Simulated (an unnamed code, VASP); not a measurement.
**Two plane-wave programs on TeAs**

POSCAR

```
TeAs
1.0
    0.0000000000      2.9676670000      3.2050803600
    2.9676670000      0.0000000000      3.2050803600
    2.9676670000      2.9676670000      0.0000000000
Te As
1 1
Direct
    0.5000000000      0.5000000000      0.5000000000
    0.0000000000      0.0000000000      0.0000000000
```

File INCAR.step1:

```
ALGO = Normal
EDIFF = 1E-4
ENCUT = 520
GGA = PE
ISMEAR = 0
LASPH = T
LCHARG = F
LREAL = F
LWAVE = T
NBANDS = 12
NELM = 100
PREC = Accurate
SIGMA = 0.15
```

File INCAR.step2:

```
ALGO = Normal
EDIFF = 1E-7
ENCUT = 520
ISIF = 2
ISMEAR = 0
ISTART = 1
LASPH = T
LCHARG = F
LMIXTAU = T
LREAL = F
LWAVE = F
METAGGA = R2SCAN
NBANDS = 12
NELM = 100
PREC = Accurate
SIGMA = 0.15
```

File KPOINTS:

```
k-points
0
Gamma
  14 14 14
```

Input for the unnamed code:

```yaml
crystal:
  lattice:
    - [0.0, 2.967667, 3.20508036]
    - [2.967667, 0.0, 3.20508036]
    - [2.967667, 2.967667, 0.0]
  atoms:
    - { symbol: Te, position: [0.5, 0.5, 0.5] }
    - { symbol: As, position: [0.0, 0.0, 0.0] }
basis:
  ecutwfc: 500
kpoints:
  mp_grid: { grid: [14, 14, 14] }
hamiltonian:
  xc: r2scan
scf:
  occupations: { method: gaussian, width: 0.15 }
output:
  forces: true
  stress: true
  eigenvalues: true
```

Change from the starting cell: strain +0.000 along x and y, +0.080 along z, atoms carried along.

Alike in both runs: task single point; functional r2SCAN; k mesh 14 × 14 × 14; occupations gaussian, width 0.15 eV; no spin polarisation.

|  | VASP | unnamed code |
| --- | --- | --- |
| version | VASP 6.6.1 | unnamed code |
| potentials or method | VASP PAW PBE potentials, release 64 (Te, As) | scalar-relativistic, plane waves, PAW |
| plane-wave cutoff (eV) | 520 | 500 |
| valence electrons in the cell | 11 | 31 |

VASP gave:

| Item | Value |
| --- | --- |
| gap on the k mesh at the Fermi level (eV) | none |
| pressure (GPa) | -4.7 |
| largest component of the traceless stress (GPa) | 3.41 |

Problem. Which values does the unnamed code return?

Solution. gap on the k mesh at the Fermi level (eV): none; pressure (GPa): -4.6; largest component of the traceless stress (GPa): 3.41.

A gap of «none» marks a metal or a gap that the smearing closes. The two sets of potentials don't hold the same shells in valence.

Caveats: the PAW data sets were made with another functional, which shifts forces and pressure a little (VASP). Spin-orbit coupling is left out, which matters for the levels of Te.
